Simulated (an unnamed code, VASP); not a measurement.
# TaC (Tantalcarbide) in two plane-wave programs, part 2 of 2

One calculation is typed for both programs; each brings its own data sets and cutoff. How far apart do they land?  The cell comes out of the VASP series on this material, whose earlier steps may have relaxed, scaled or displaced it; both programs get it as it stands.

VASP 6.6.1 and the unnamed code.

So far: The starting structure; VASP: relaxation of cell and atoms, PBEsol, spin-orbit coupling.

## Step 3: unnamed code: relaxation of cell and atoms, PBEsol, spin-orbit coupling

Level of this step: the unnamed code beside VASP: Kohn-Sham DFT, plane waves, PBEsol, spin-orbit coupling (unnamed code).

The unnamed code runs on its fully relativistic PAW (standard-fr) files.

The same cell, functional, mesh and smearing now go to the unnamed code, which takes its cutoff from its data sets.

The input, input.yaml:

```yaml
crystal:
  lattice:
    - [0.0, 2.2224931911, 2.2224931911]
    - [2.2224931911, 0.0, 2.2224931911]
    - [2.2224931911, 2.2224931911, 0.0]
  atoms:
    - { symbol: Ta, position: [0.0, 0.0, 0.0] }
    - { symbol: C, position: [0.5, 0.5, 0.5] }
hamiltonian:
  xc: pbesol
  pseudopotentials: { kind: paw_fr }
magnetization:
  noncollinear: true
  spin_orbit: true
kpoints:
  mp_grid: { grid: [14, 14, 14] }
scf:
  occupations: { method: methfessel_paxton, width: 0.15 }
relax:
  f_tol: 0.01
  max_steps: 60
  cell: { stress_tol: 0.05 }
output:
  forces: true
  stress: true
```

The run is started by

```
$ dft run input.yaml --threads 4 --pin off --max-ram 9216MiB --backend cpu --events-out ev --progress --plain --runs-dir out
```

Numbers of over 12 decimals in the logs are rounded to 6 here.

What it wrote:

```text
Engine: dft, aarch64-unknown-linux-gnu
Pseudopotentials: kind: paw_fr
Pseudopotential: Ta, paw_fr, valence charge 13, recommended cutoff 420 eV (normal), Ta.paw#standard-fr
Pseudopotential: C, paw_fr, valence charge 4, recommended cutoff 420 eV (normal), C.paw#standard-fr
Functional definition: PBEsol
  exchange = pbesol_x
  correlation = pbesol_c
non-collinear run that drives no moment, with spin-orbit: no starting moment large enough to seed its density (crystal.atoms[].spin), no starting occupations that ask for one, no magnetisation constraint and no magnetic field, so the semilocal B_xc is pinned to zero
Crystal: 2 atoms, lattice volume = 21.956 Å³
Basis set: ecut = 420 eV, 411 PW (Γ), exchange–correlation on 48×48×48 points (8 copies of the dense FFT grid, shifted against one another)
Bands: 26, of which v1, the nominal top of the filled ones, is band 17 counted from 1 (16 counted from 0)
Symmetry: 48 space group operations + 48 with time reversal
Magnetic group: BNS 225.117 (UNI 1619), of the structure as read, at distance tolerance 2.8e-5 Å
k-points: 104 of 2744
Projection manifold: j_resolved (fully-relativistic pseudo-atomic orbitals)
Non-local potential: Ta, projectors of the file, l = 0: 3, l = 1: 4, l = 2: 4, l = 3: 2
Non-local potential: C, projectors of the file, l = 0: 2, l = 1: 4, l = 2: 2
PAW form: soft (Blöchl's): semilocal exchange-correlation on the pseudo side does not see the compensation charge
PAW frozen core: Ta, regenerated for the run's functional, and the local potential with it (the file was generated under x = pbe(κ = 0.804, μ = 0.219515), c = pbe(β = 0.066725))
PAW frozen core: C, regenerated for the run's functional, and the local potential with it (the file was generated under x = pbe(κ = 0.804, μ = 0.219515), c = pbe(β = 0.066725))
PAW one-centre angular grid: Ta, 590 points (default); XC on 64 Gauss nodes
PAW one-centre angular grid: C, 110 points (default); XC on 64 Gauss nodes
Initial density: superposition of atomic densities (chi_scale 0.1, normalization cell, long waves kept (reshape's long-wave potential 0.00 eV rms))
Initial wavefunctions: pseudopotential atomic-orbital guess
Functional: x = pbesol(κ = 0.804, μ = 0.123457), c = pbesol(β = 0.046)
SCF iter   1: F=—  HF=-10077.410650 eV  |F-HF|=—  |Δ(HF+E_count)|=         —  Δρ=1.04e-1  dr2=3.23e0  dr2_m=0.00e0 (ungated)  ethr=3.10e-3  |M|=0.00e0 ∫|m|=0.00e0 μB  |m|>n=0.0e0 m-floor=0.0e0 τ_xc=0.0e0  β_m=0.30  ⟨swp⟩=5.4  Hψ=6567  notcnv=0
preconditioner: auto → none  [metal: Δε(μ)=0.059 eV  Ē_g=11.092 eV  σ=0.150 eV  W_gap=0.33  n_scr=8 (ndim 8)  ℏωp=23.8 eV  f_vac=0.000  D(μ)=0.85/eV (n_scr^D=8)  sad-step TF]
SCF iter   2: F=—  HF=-10076.858025 eV  |F-HF|=—  |Δ(HF+E_count)|=   5.53e-1  S|Δr|=    0.00e0  Δρ=5.90e-2  dr2=1.01e0  dr2_m=0.00e0 (ungated)  ethr=3.10e-3  |M|=0.00e0 ∫|m|=0.00e0 μB  |m|>n=0.0e0 m-floor=0.0e0 τ_xc=0.0e0  β_m=0.49  ⟨swp⟩=2.5  Hψ=2394  notcnv=0  defer=268
SCF iter   3: F=—  HF=-10076.632863 eV  |F-HF|=—  |Δ(HF+E_count)|=   2.25e-1  S|Δr|=    0.00e0  Δρ=1.18e-2  dr2=1.23e-2  dr2_m=0.00e0 (ungated)  ethr=3.10e-3  |M|=0.00e0 ∫|m|=0.00e0 μB  |m|>n=0.0e0 m-floor=0.0e0 τ_xc=0.0e0  β_m=0.67  ⟨swp⟩=2.0  Hψ=2020  notcnv=0  defer=268
SCF iter   4: F=—  HF=-10076.636293 eV  |F-HF|=—  |Δ(HF+E_count)|=   3.43e-3  S|Δr|=    0.00e0  Δρ=2.46e-3  dr2=1.71e-3  dr2_m=0.00e0 (ungated)  ethr=7.21e-5  |M|=0.00e0 ∫|m|=0.00e0 μB  |m|>n=0.0e0 m-floor=0.0e0 τ_xc=0.0e0  β_m=0.63  ⟨swp⟩=2.2  Hψ=2171  notcnv=0  defer=266
SCF iter   5: F=—  HF=-10076.635926 eV  |F-HF|=—  |Δ(HF+E_count)|=   3.66e-4  S|Δr|=    0.00e0  Δρ=1.70e-4  dr2=4.63e-6  dr2_m=0.00e0 (ungated)  ethr=1.00e-5  |M|=0.00e0 ∫|m|=0.00e0 μB  |m|>n=0.0e0 m-floor=0.0e0 τ_xc=0.0e0  β_m=0.82  ⟨swp⟩=2.1  Hψ=1674  notcnv=0  defer=266
SCF iter   6: F=—  HF=-10076.635929 eV  |F-HF|=—  |Δ(HF+E_count)|=   3.13e-6  S|Δr|=    0.00e0  Δρ=2.57e-5  dr2=6.41e-8  dr2_m=0.00e0 (ungated)  ethr=5.88e-10  |M|=0.00e0 ∫|m|=0.00e0 μB  |m|>n=0.0e0 m-floor=0.0e0 τ_xc=0.0e0  β_m=0.87  ⟨swp⟩=3.5  Hψ=5546  notcnv=0
SCF iter   7: F=-10076.635929 eV  HF=-10076.635929 eV  |F-HF|=3.11e-9  |Δ(HF+E_count)|=   3.65e-8  S|Δr|=    0.00e0  Δρ=3.36e-6  dr2=3.31e-9  dr2_m=0.00e0 (ungated)  ethr=3.77e-10  |M|=0.00e0 ∫|m|=0.00e0 μB  |m|>n=0.0e0 m-floor=0.0e0 τ_xc=0.0e0  ⟨swp⟩=2.1  Hψ=4497  notcnv=0
SCF 1 converged in 7 iterations: F = -10076.635929 eV  dr2 = 3.31e-9
  greatest PAW one-centre occupation: 1.000 electrons in one spin orbital (limit 2), on the Ta atom at site 0 (counted from 0), in its partial waves of l = 0
relax step   1: F+E_penalty+E_count = -10076.63592943 eV  Δ(F+E_penalty+E_count) = +0.000e0 eV  max|allowed force component| = 9.499e-30 eV/Å  Δτ_max = 0.0000 Å  P = -1.613 GPa  Ω = 21.956 Å³  (7 SCF iters, dr2 threshold 1.00e-7 eV, accepted)
[...]
relax step   2: F+E_penalty+E_count = -10076.63658396 eV  Δ(F+E_penalty+E_count) = -6.545e-4 eV  max|allowed force component| = 1.446e-29 eV/Å  Δτ_max = 0.0000 Å  P = +0.944 GPa  Ω = 21.794 Å³  energy of the carried Pulay correction = +3.063e-4 eV  (4 SCF iters, dr2 threshold 2.00e-7 eV, accepted)
[...]
relax step   3: F+E_penalty+E_count = -10076.63664370 eV  Δ(F+E_penalty+E_count) = -5.974e-5 eV  max|allowed force component| = 4.372e-30 eV/Å  Δτ_max = 0.0000 Å  P = -0.011 GPa  Ω = 21.853 Å³  energy of the carried Pulay correction = +1.934e-4 eV  (4 SCF iters, dr2 threshold 2.00e-7 eV, accepted)
[...]
relax step   4: F+E_penalty+E_count = -10076.63645569 eV  Δ(F+E_penalty+E_count) = +1.880e-4 eV  max|allowed force component| = 5.358e-30 eV/Å  Δτ_max = 0.0000 Å  P = -0.020 GPa  Ω = 21.853 Å³  stress off target by 2.05e-2 GPa  SCF on the basis re-selected at this cell (its energy is not comparable with the rows above)  (5 SCF iters)
basis re-selected at this cell: Δ(F+E_penalty+E_count) = +1.880e-4 eV, ΔP = -0.010 GPa vs the last step (what re-selecting the basis moved, of the pressure what is left beyond the Pulay correction that the steps carried, after the strain that the cell walked since its last selection, with what the two solves' SCF thresholds leave and, on support functions, any second-order correction that the steps lacked; it is no m [...]
SCF converged after 5 iterations
Stability not checked: this state was not tested for a lower state beside it, because cold or Methfessel-Paxton smearing, or corrected tetrahedra, fill the levels in a way that the test cannot read (fill_not_monotonic; see scf.lower_state_search)
Magnetization: |M| = 0.0000 μB,  M = (+0.0000, +0.0000, +0.0000) μB
Absolute magnetization: 0.0000 μB (∫|m|)
  site 0: m = (+0.0000, +0.0000, +0.0000) μB, |m| = 0.0000 μB  (R = 0.92 Å)
  site 1: m = (+0.0000, +0.0000, +0.0000) μB, |m| = 0.0000 μB  (R = 0.92 Å)
Free energy (F): -10076.636456 eV
Harris-Foulkes:  -10076.636456 eV  (|F-HF|=3.64e-12)
Internal energy: -10076.635579 eV  (E = F + TS)
E sigma→0 (E₀):  -10076.636237 eV
Entropy (-TS):   -0.000877 eV (-0.438 meV/atom)
Fermi energy:    20.193605 eV
--- Per-component energies (eV) ---
  E_band       = -64.793736
  E_kinetic    = 457.358701
  E_local      = -547.906560  (includes V_loc(G=0)·N_el)
  E_nonlocal   = 40.515852
  E_hartree    = 186.259924
  E_xc         = -266.203806
  E_vxc        = -265.316519  (∫ρ·V_xc dr)
  E_paw        = -8387.015676  (= ΣΔE_a)
  E_vpaw       = -121.965125  (= ΣTr[D̂ρ^β])
  E_aug_tail   = 0.000127  (compensation charges beyond the density's cutoff)
  E_ewald      = -1559.883614
  E_core_change = 0.239473  (= ΣΔE_core)
  E_smearing   = -0.000877  (= −TS)
  E_closure    = 0.000000  (closes the sum)
  Σ components = -10076.636456   (vs F -10076.636456, Δ=0.00e0)
--- Forces (eV/Å), atoms counted from 1 ---
  atom   1  Ta    -0.00000000     0.00000000     0.00000000
  atom   2  C      0.00000000    -0.00000000    -0.00000000
  max |Σ_I F_I| component: 7.23e-30 eV/Å
--- Stress (GPa, compression-positive) ---
       -0.020474      -0.000000      -0.000000
       -0.000000      -0.020474      -0.000000
        0.000000      -0.000000      -0.020474
  P = ⅓ Tr σ = -0.0205 GPa (-0.205 kbar)
--- Relaxed structure (3 steps of the walk, 3 accepted, 1 SCFs on fresh bases) ---
  F+E_penalty+E_count = -10076.63645569 eV   max|allowed force component| = 5.358e-30 eV/Å   (the final SCF, on the basis selected at the relaxed cell)
  cell:  # Å, volume = 21.8534 Å³
    - [0, 2.219030, 2.219030]
    - [2.219030, 0, 2.219030]
    - [2.219030, 2.219030, 0]
  atoms:
    - { symbol: Ta, position: [0, 0, 0] }
    - { symbol: C, position: [0.5, 0.5, 0.5] }
```

The job ended after 7.3 s (4 threads of Arm Neoverse V1, shared host; peak memory 0.47 GiB; 27 s of CPU time).

## Step 4: Side by side

Known differences besides the PAW data sets themselves: spin-orbit coupling enters by fully relativistic files in the unnamed code and inside the spheres in VASP; both relaxations stop at a tolerance, which leaves soft axes loose, and VASP keeps its plane-wave basis; the data sets hold 17 valence electrons in the unnamed code (fully relativistic PAW (standard-fr) files) and 15 in VASP; the cutoff is 420 eV in the unnamed code and 520 eV in VASP; the unnamed code makes its cores anew for this functional, VASP keeps those of its PBE data sets; the unnamed code adds a Pulay correction to the stress that steers its cell, VASP none. Total energies have different zeros and are not compared.

The two programs side by side:

| quantity | unnamed code | VASP | difference |
| --- | --- | --- | --- |
| volume (Å³) | 21.85 | 21.96 | -0.47 % |
| edge a after relaxation, in the typed setting (Å) | 3.138 | 3.143 | -0.16 % |

The walks stopped with -0.02 GPa left in the unnamed code and -0.03 GPa in VASP; each walk ends within a tolerance, so the volume difference is uncertain by about these residues over the bulk modulus, most in soft cells.

## Step 5: Summary of results

| Item | Value |
| --- | --- |
| difference in volume (relaxation of cell and atoms, PBEsol, spin-orbit coupling) | -0.47 % |

What this shows: The difference in volume is -0.47 % (relaxation of cell and atoms, PBEsol, spin-orbit coupling), within the 1.2 % picked in this series as the mark of a large difference, as far as the stopping tolerances let one tell. How closely two codes agree says nothing of how well the functional describes the real material.

[Lines on the potential files, build, host, timing and source positions are cut from VASP's logs without a mark.]

[Logs are printed without paths, hosts, clocks, repeated set-up lines and the standing remarks that a program may print on its own settings, such as how far it seeks lower states.]

[Hosts, paths, dates, database ids (printed as entryN), source tags and the programs' standing remarks are cut or masked in the printed files.]
